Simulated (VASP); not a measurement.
# K2GaF6 (a cell with a defect) in VASP: a series of runs

Runs on K2GaF6 (a cell with a defect). Level: PBE. Tasks: single point.

Program: VASP 6.6.1. These are calculated values, not measurements. Logs are shortened: lines on timing, memory, paths and dates and some standing lists are left out, and cuts for length are marked.

## Step 1: The structure

The cell holds a defect, 9 atoms: a = 6.223 Å, b = 6.223 Å, c = 6.223 Å, α = 60.00°, β = 60.00°, γ = 60.00°.

## Step 2: Single point, PBE

The input, INCAR:

```
  PREC = Accurate
  ENCUT = 520
  EDIFF = 1E-6
  ISMEAR = 0
  SIGMA = 0.1
  LREAL = F
  LASPH = T
  NELM = 100
  ALGO = Normal
  ISIF = 2
  LWAVE = F
  LCHARG = F
  GGA = PE
  NBANDS = 46
```

The input, KPOINTS:

```
regular mesh
0
Gamma
  3 3 3
```

The input, POSCAR:

```
K2GaF6
1.0
    0.0000000000      4.4003710000      4.4003710000
    4.4003710000      0.0000000000      4.4003710000
    4.4003710000      4.4003710000      0.0000000000
K Ga F
2 1 6
Direct
    0.2364273376      0.2352833432      0.2659305318
    0.0033147205     -0.0027556767     -0.0039062615
    0.5014105629      0.5017732596      0.4971154705
    0.7401644089      0.3771372914      0.2043350436
    0.2553443789      0.7584349138      0.3171303056
    0.2791493035      0.6079040835      0.8014114037
    0.7590314544      0.2565165528      0.6651534609
    0.3349682334      0.2514095971      0.6323170251
    0.6544784519      0.7690258390      0.3450872665
```

Potentials or basis: VASP PAW PBE potentials, release 64 (K_sv, Ga_d, F).

Started as:

```console
$ cat potpaw_PBE.64/K_sv/POTCAR potpaw_PBE.64/Ga_d/POTCAR potpaw_PBE.64/F/POTCAR > POTCAR
$ mpirun -np 1 vasp_std > vasp.out
```

OUTCAR:

```text
PREC = Accurate
   ENCUT = 520
   EDIFF = 1E-6
   ISMEAR = 0
   LREAL = F
   LASPH = T
   NELM = 100
   ISIF = 2
   GGA = PE

 ion  position               nearest neighbor table
   1  0.236  0.235  0.266-   6 2.64   8 2.70   7 2.75   5 2.77   9 2.78   2 3.71   2 3.77
   2  0.003  0.997  0.996-   5 2.55   7 2.55   9 2.59   8 2.63   6 2.64   4 2.65   1 3.71   1 3.77

   3  0.501  0.502  0.497-   7 1.90   5 1.91   8 1.91   6 1.91   9 1.92   4 1.92
   4  0.740  0.377  0.204-   3 1.92   2 2.65
   5  0.255  0.758  0.317-   3 1.91   2 2.55   1 2.77
   6  0.279  0.608  0.801-   3 1.91   1 2.64   2 2.64
   7  0.759  0.257  0.665-   3 1.90   2 2.55   1 2.75
   8  0.335  0.251  0.632-   3 1.91   2 2.63   1 2.70
   9  0.654  0.769  0.345-   3 1.92   2 2.59   1 2.78

  LATTYP: Found a face centered cubic cell.
 ALAT       =     8.8007420000

  Lattice vectors:

 A1 = (   0.0000000000,   4.4003710000,   4.4003710000)
 A2 = (   4.4003710000,   0.0000000000,   4.4003710000)
 A3 = (   4.4003710000,   4.4003710000,   0.0000000000)

Analysis of symmetry for initial positions (statically):
=====================================================================
 Subroutine PRICEL returns:
 Original cell was already a primitive cell.

 Routine SETGRP: Setting up the symmetry group for a
 face centered cubic supercell.

 Subroutine GETGRP returns: Found  1 space group operations
 (whereof  1 operations were pure point group operations)
 out of a pool of 48 trial point group operations.

The static configuration has the point symmetry C_1 .

Analysis of symmetry for dynamics (positions and initial velocities):
=====================================================================
 Subroutine PRICEL returns:
 Original cell was already a primitive cell.

 Routine SETGRP: Setting up the symmetry group for a
 face centered cubic supercell.

 Subroutine GETGRP returns: Found  1 space group operations
 (whereof  1 operations were pure point group operations)
 out of a pool of 48 trial point group operations.

The dynamic configuration has the point symmetry C_1 .

 Subroutine INISYM returns: Found  1 space group operations
 (whereof  1 operations are pure point group operations),
 and found     1 'primitive' translations

----------------------------------------------------------------------------------------

                                     Primitive cell

  volume of cell :     170.4111

  direct lattice vectors                    reciprocal lattice vectors
     0.000000000  4.400371000  4.400371000    -0.113626783  0.113626783  0.113626783
     4.400371000  0.000000000  4.400371000     0.113626783 -0.113626783  0.113626783
     4.400371000  4.400371000  0.000000000     0.113626783  0.113626783 -0.113626783

  length of vectors
     6.223064348  6.223064348  6.223064348     0.196807361  0.196807361  0.196807361

  position of ions in fractional coordinates (direct lattice)
     0.236427338  0.235283343  0.265930532
     0.003314721  0.997244323  0.996093739
     0.501410563  0.501773260  0.497115470
     0.740164409  0.377137291  0.204335044
     0.255344379  0.758434914  0.317130306
     0.279149303  0.607904084  0.801411404
     0.759031454  0.256516553  0.665153461
     0.334968233  0.251409597  0.632317025
     0.654478452  0.769025839  0.345087267

  ion indices of the primitive-cell ions
   primitive index   ion index
                 1           1
                 2           2
                 3           3
                 4           4
                 5           5
                 6           6
                 7           7
                 8           8
                 9           9

----------------------------------------------------------------------------------------

 KPOINTS: regular mesh

Automatic generation of k-mesh.
 Grid dimensions read from file:
 generate k-points for:    3    3    3

 Generating k-lattice:

  Cartesian coordinates                     Fractional coordinates (reciprocal lattice)
    -0.037875594  0.037875594  0.037875594     0.333333333  0.000000000  0.000000000
     0.037875594 -0.037875594  0.037875594     0.000000000  0.333333333  0.000000000
     0.037875594  0.037875594 -0.037875594     0.000000000  0.000000000  0.333333333

  Length of vectors
     0.065602454  0.065602454  0.065602454

  Shift w.r.t. Gamma in fractional coordinates (k-lattice)
     0.000000000  0.000000000  0.000000000

 Subroutine IBZKPT returns following result:
 ===========================================

 Found     14 irreducible k-points:

 Following reciprocal coordinates:
            Coordinates               Weight
  0.000000  0.000000  0.000000      1.000000
  0.333333  0.000000  0.000000      2.000000
  0.000000  0.333333  0.000000      2.000000
  0.000000  0.000000  0.333333      2.000000
  0.333333  0.333333  0.333333      2.000000
  0.333333  0.333333  0.000000      2.000000
  0.000000  0.333333  0.333333      2.000000
  0.333333  0.000000  0.333333      2.000000
 -0.333333  0.333333  0.000000      2.000000
  0.000000 -0.333333  0.333333      2.000000
  0.333333  0.000000 -0.333333      2.000000
  0.333333  0.333333 -0.333333      2.000000
 -0.333333  0.333333 -0.333333      2.000000
  0.333333 -0.333333 -0.333333      2.000000
   k-points           NKPTS =     14   k-points in BZ     NKDIM =     14   number of bands    NBANDS=     46
   number of dos      NEDOS =    301   number of ions     NIONS =      9
   total plane-waves  NPLWV = 110592
   dimension x,y,z NGX =    48 NGY =   48 NGZ =   48
   dimension x,y,z NGXF=    96 NGYF=   96 NGZF=   96
   ions per type =               2   1   6
   NGX,Y,Z   is equivalent  to a cutoff of  12.82, 12.82, 12.82 a.u.
   NGXF,Y,Z  is equivalent  to a cutoff of  25.65, 25.65, 25.65 a.u.
 SYSTEM =  unknown system
   PREC   = accura    normal or accurate (medium, high low for compatibility)
   ISTART =      0    job   : 0-new  1-cont  2-samecut
   ICHARG =      2    charge: 1-file 2-atom 10-const
   ISPIN  =      1    spin polarized calculation?
   LNONCOLLINEAR =      F non collinear calculations
   LSORBIT =      F    spin-orbit coupling
   LASPH  =      T    aspherical Exc in radial PAW
   ENCUT  =  520.0 eV  38.22 Ry    6.18 a.u.  11.57 11.57 11.57*2*pi/ulx,y,z
   NELM   =    100;   NELMIN=  2; NELMDL= -5     # of ELM steps
   EDIFF  = 0.1E-05   stopping-criterion for ELM
   LREAL  =      F    real-space projection
   EDIFFG = 0.1E-04   stopping-criterion for IOM
   NSW    =      0    number of steps for IOM
   IBRION =     -1    ionic relax: 0-MD 1-quasi-New 2-CG
   NFREE  =      0    steps in history (QN), initial steepest desc. (CG)
   ISIF   =      2    stress and relaxation
   ISYM   =      2    0-nonsym 1-usesym 2-fastsym
   POTIM  = 0.5000    time-step for ionic-motion
   TEBEG  =    0.0;   TEEND  =   0.0 temperature during run
   PSTRESS=    0.0 pullay stress
   NELECT =      73.0000    total number of electrons
   NUPDOWN=      -1.0000    fix difference up-down
   EMIN   =  10.00;   EMAX   =-10.00  energy-range for DOS
   EFERMI =   0.00;   METHOD = LEGACY
   ISMEAR =     0;   SIGMA  =   0.10  broadening in eV -4-tet -1-fermi 0-gaus
   EFERMI_NEDOS =   21; number of points for ismear=-14 and -15
   IALGO  =     38    algorithm
   IMIX   =      4    mixing-type and parameters
     AMIX     =   0.40;   BMIX     =  1.00
     AMIX_MAG =   1.60;   BMIX_MAG =  1.00
  volume/ion in A,a.u.               =      18.93       127.78
  Fermi-wavevector in a.u.,A,eV,Ry     =   1.234099  2.332108 20.721661  1.522999
  Thomas-Fermi vector in A             =   2.368802
   LORBIT       =      0    0 simple, 1 ext, 2 COOP (PROOUT), +10 PAW based schemes
   GGA     = PE    functional components
   LHFCALC =     F    Hartree Fock is set to
   AEXX    =    0.0000 exact exchange contribution
   IVDW    =     0    specifies the selected vdW correction
   LEPSILON=     F    determine dielectric tensor
   LRPA    =     F    only Hartree local field effects (RPA)
 non-spin polarized calculation
 Gauss-broadening in eV      SIGMA  =   0.10
  energy-cutoff  :      520.00
  volume of cell :      170.41
 maximum number of plane-waves:      4621
 NGX is ok and might be reduce to    48
   NGX = 23   NGY = 23   NGZ = 23

 number of electron      72.9999999 magnetization

 Free energy of the ion-electron system (eV)
  ---------------------------------------------------
  ext. energy  EPLUGINS =         0.00000000
  ---------------------------------------------------
  free energy    TOTEN  =       -37.43097132 eV

  energy without entropy =      -37.33245766  energy(sigma->0) =      -37.38171449

 E-fermi :  -4.0860     XC(G=0):  -7.7808

 val. band max:       -4.0970505187   @ k =   0.0000   0.3333   0.3333
 cond. band min:       2.4890108090   @ k =   0.0000   0.0000   0.0000
 fundamental gap:      6.5860613277
 Fermi energy:        -4.0860311681

 k-point     1 :       0.0000    0.0000    0.0000
  band No.  band energies     occupation
      1     -29.8150      2.00000
      2     -29.2634      2.00000
      3     -24.1950      2.00000
      4     -23.7491      2.00000
      5     -23.6956      2.00000
      6     -23.6781      2.00000
[... 38 lines left out ...]
     45       7.6931      0.00000
     46       7.8356      0.00000

 k-point     2 :       0.3333    0.0000    0.0000
  band No.  band energies     occupation
      1     -29.8139      2.00000
      2     -29.2636      2.00000
      3     -24.2054      2.00000
      4     -23.7407      2.00000
      5     -23.6909      2.00000
      6     -23.6781      2.00000
[... 38 lines left out ...]
     45       7.3949      0.00000
     46       8.0173      0.00000

 k-point     3 :       0.0000    0.3333    0.0000
  band No.  band energies     occupation
      1     -29.8137      2.00000
      2     -29.2637      2.00000
      3     -24.2085      2.00000
      4     -23.7390      2.00000
      5     -23.6966      2.00000
      6     -23.6722      2.00000
[... 528 lines left out ...]
     45       7.8226      0.00000
     46       8.1034      0.00000

 k-point    14 :       0.3333   -0.3333   -0.3333
  band No.  band energies     occupation
      1     -29.8129      2.00000
      2     -29.2640      2.00000
      3     -24.2039      2.00000
      4     -23.7417      2.00000
      5     -23.7020      2.00000
      6     -23.6835      2.00000
[... 38 lines left out ...]
     45       7.8050      0.00000
     46       8.2003      0.00000

------------------------ aborting loop because EDIFF is reached ----------------------------------------

  FORCE on cell =-STRESS in cart. coord.  units (eV):
  Direction    XX          YY          ZZ          XY          YZ          ZX
  --------------------------------------------------------------------------------------
  -------------------------------------------------------------------------------------
  Total        0.8408490      1.8852753      1.1626671      0.2402868     -0.1367531     -0.0528786
  in kB        7.9055248     17.7250504     10.9312064      2.2591370     -1.2857303     -0.4971562
  external PRESSURE =      12.1872606 kB  Pullay stress =       0.0000000 kB

 VOLUME and BASIS-vectors are now :
 -----------------------------------------------------------------------------
  energy-cutoff  :      520.00
  volume of cell :      170.41
      direct lattice vectors                 reciprocal lattice vectors
     0.000000000  4.400371000  4.400371000    -0.113626783  0.113626783  0.113626783
     4.400371000  0.000000000  4.400371000     0.113626783 -0.113626783  0.113626783
     4.400371000  4.400371000  0.000000000     0.113626783  0.113626783 -0.113626783

 POSITION                                       TOTAL-FORCE (eV/Angst)
 -----------------------------------------------------------------------------------
      2.20553      2.21056      2.07570        -0.000020     -0.001157      0.002032
      8.77143      4.39777      4.40283        -0.000433     -0.001182      0.001183
      4.39548      4.39389      4.41438         0.001319      0.002935     -0.003591
      2.55869      4.15615      4.91654        -0.082872     -0.013872      0.024391
      4.73289      2.51910      4.46100         0.015317     -0.082671     -0.000215
      6.20151      4.75487      3.90336         0.080305      0.013195     -0.020545
      4.05569      6.26694      4.46879        -0.014552      0.082350     -0.001061
      3.88873      4.25641      2.58028        -0.022264     -0.003471     -0.082500
      4.90251      4.39846      6.26395         0.023200      0.003874      0.080306
 -----------------------------------------------------------------------------------
    total drift:                                0.000291     -0.002397      0.000203

  FREE ENERGIE OF THE ION-ELECTRON SYSTEM (eV)
  ---------------------------------------------------
  free  energy   TOTEN  =       -37.4309713176 eV

  energy  without entropy=      -37.3324576587  energy(sigma->0) =      -37.38171449
```

Wall time 2.6 min (1 thread of Intel Xeon 6975P-C (Granite Rapids), shared host); peak memory 0.36 GiB.

Results:

```
Free energy            : -37.4310 eV
Pressure               : 1.2 GPa
Largest force          : 0.087 eV/Å
Band gap on the k mesh : none (metal or under the smearing width)
```

Forces in eV/Å, atoms in the order of the input:
```
K    0.000 -0.001  0.002
K    0.000 -0.001  0.001
Ga   0.001  0.003 -0.004
F   -0.083 -0.014  0.024
F    0.015 -0.083  0.000
F    0.080  0.013 -0.021
F   -0.015  0.082 -0.001
F   -0.022 -0.003 -0.083
F    0.023  0.004  0.080
```

Stress tensor (GPa, compression positive):
```
 0.79  0.23 -0.05
 0.23  1.77 -0.13
-0.05 -0.13  1.09
```

Levels at points of the mesh, in eV from the Fermi level:
```
           k point  band 35  band 36  band 37  band 38  band 39  band 40
(0.00, 0.00, 0.00)    -0.12    -0.06    -0.02     6.58    10.11    10.70
```

Caveat: the k mesh is coarse (spacing up to 0.41 Å⁻¹), so the values aren't converged; an odd number of electrons without spin polarisation forces a metal; a magnetic or distorted state may lie lower.

## Step 3: Single point, PBE

The input, INCAR:

```
ALGO = Normal
EDIFF = 1E-6
ENCUT = 520
GGA = PE
ISIF = 2
ISMEAR = 0
LASPH = T
LCHARG = F
LREAL = F
LWAVE = F
NBANDS = 46
NELM = 60
PREC = Accurate
SIGMA = 0.1
```

The input, KPOINTS:

```
k-points
0
Gamma
  3 3 3
```

The input, POSCAR:

```
K2GaF6
1.0
    0.0000000000      4.4003710000      4.4003710000
    4.4003710000      0.0000000000      4.4003710000
    4.4003710000      4.4003710000      0.0000000000
K Ga F
2 1 6
Direct
    0.2133782583      0.2293607744      0.2753312164
    0.1154110642     -0.0478410798     -0.0538108037
    0.5105474061      0.5018788189      0.4950078073
    0.7545738757      0.4424574655      0.1702040578
    0.2478334213      0.7719474108      0.3376367584
    0.2672132645      0.5571874508      0.8202611780
    0.7590896313      0.2399861284      0.6746735673
    0.3780568729      0.2490075269      0.5640750519
    0.6423410662      0.7685542878      0.4009927799
```

Potentials or basis: VASP PAW PBE potentials, release 64 (K_sv, Ga_d, F).

Started as:

```console
$ cat potpaw_PBE.64/K_sv/POTCAR potpaw_PBE.64/Ga_d/POTCAR potpaw_PBE.64/F/POTCAR > POTCAR
$ mpirun -np 1 vasp_std > vasp.out
```

Run time: 2.6 min. Hardware: 1 thread of Intel Xeon 6975P-C (Granite Rapids), shared host; peak memory 0.34 GiB.

Results (log left out):

- Free energy: -37.1282 eV
- Pressure: 1.7 GPa
- Largest force: 0.503 eV/Å
- Band gap on the k mesh: none (metal or under the smearing width)

Forces in eV/Å, atoms in the order of the input:
```
K   -0.061  0.061  0.075
K    0.303 -0.319 -0.244
Ga  -0.026  0.037  0.005
F   -0.163  0.070 -0.004
F   -0.067 -0.059  0.026
F    0.089  0.024  0.062
F   -0.021  0.126  0.042
F    0.005  0.080 -0.113
F   -0.058 -0.019  0.152
```

Stress tensor (GPa, compression positive):
```
 1.61  0.86  0.48
 0.86  1.76 -0.71
 0.48 -0.71  1.68
```

Levels at points of the mesh, in eV from the Fermi level:
| k point | band 34 | band 35 | band 36 | band 37 | band 38 | band 39 | band 40 | band 41 |
| --- | --- | --- | --- | --- | --- | --- | --- | --- |
| (0.00, 0.00, 0.00) | -0.37 | -0.19 | -0.11 | -0.05 | 6.49 | 9.88 | 10.60 | 10.70 |

Caveat: the k mesh is coarse (spacing up to 0.41 Å⁻¹), so the values aren't converged; an odd number of electrons without spin polarisation forces a metal; a magnetic or distorted state may lie lower.

## Step 4: Single point, PBE

The input, INCAR:

```
PREC     = Accurate       # precision mode
ENCUT    = 520            # plane-wave cutoff, eV
EDIFF    = 1E-7           # SCF threshold, eV
ISMEAR   = 0              # smearing method
SIGMA    = 0.1            # smearing width, eV
LREAL    = False          # projectors in reciprocal space
LASPH    = True           # aspherical terms in the spheres
NELM     = 80             # most SCF steps
ALGO     = Normal         # electronic algorithm
ISIF     = 2              # what is computed and relaxed
LWAVE    = False          # write WAVECAR
LCHARG   = True           # write CHGCAR
GGA      = PE             # functional
LELF     = True           # ELF
LVHAR    = True         
NBANDS   = 46             # bands
```

The input, KPOINTS:

```
Automatic mesh
0
Gamma
  3 3 3
```

The input, POSCAR:

```
K2GaF6
1.0
    0.0000000000      4.4003710000      4.4003710000
    4.4003710000      0.0000000000      4.4003710000
    4.4003710000      4.4003710000      0.0000000000
K Ga F
2 1 6
Direct
    0.1918801846      0.2334746320      0.2849627906
    0.2844463569     -0.1195711680     -0.0997269321
    0.5111474692      0.5056929291      0.4920854401
    0.7453723788      0.4769636469      0.1540851896
    0.2372094308      0.7801293345      0.3526410614
    0.2644602012      0.5334168414      0.8270136768
    0.7546418245      0.2348926943      0.6737188751
    0.3910052130      0.2613261473      0.5282284153
    0.6324374695      0.7640234198      0.4311610316
```

Started as:

```console
$ cat potpaw_PBE.64/K_sv/POTCAR potpaw_PBE.64/Ga_d/POTCAR potpaw_PBE.64/F/POTCAR > POTCAR
$ mpirun -np 1 vasp_std > vasp.out
```

It took 3.8 min on 1 thread of Intel Xeon 6975P-C (Granite Rapids), shared host; peak memory 0.35 GiB.

It converged, with:

```yaml
Free_energy: -36.7885 eV
Pressure: 3.1 GPa
Largest_force: 0.102 eV/Å
Band_gap_on_the_k_mesh: none (metal or under the smearing width)
```

Forces on the atoms (eV/Å):
```
K    0.000  0.003  0.004
K    0.005 -0.005 -0.005
Ga  -0.003  0.007 -0.003
F   -0.085 -0.030  0.047
F    0.031 -0.071 -0.013
F    0.061  0.005 -0.045
F   -0.012  0.093 -0.014
F   -0.039 -0.017 -0.060
F    0.042  0.015  0.090
```

Stress tensor (GPa, compression positive):
```
 3.24  1.34  0.97
 1.34  2.41 -1.25
 0.97 -1.25  3.59
```

Levels at points of the mesh, in eV from the Fermi level:
```tsv
k point	band 33	band 34	band 35	band 36	band 37	band 38	band 39	band 40	band 41	band 42
(0.00, 0.00, 0.00)	-0.35	-0.33	-0.20	-0.12	-0.07	6.51	9.88	10.55	10.59	10.91
```

Caveat: the k mesh is coarse (spacing up to 0.41 Å⁻¹), so the values aren't converged; an odd number of electrons without spin polarisation forces a metal; a magnetic or distorted state may lie lower.
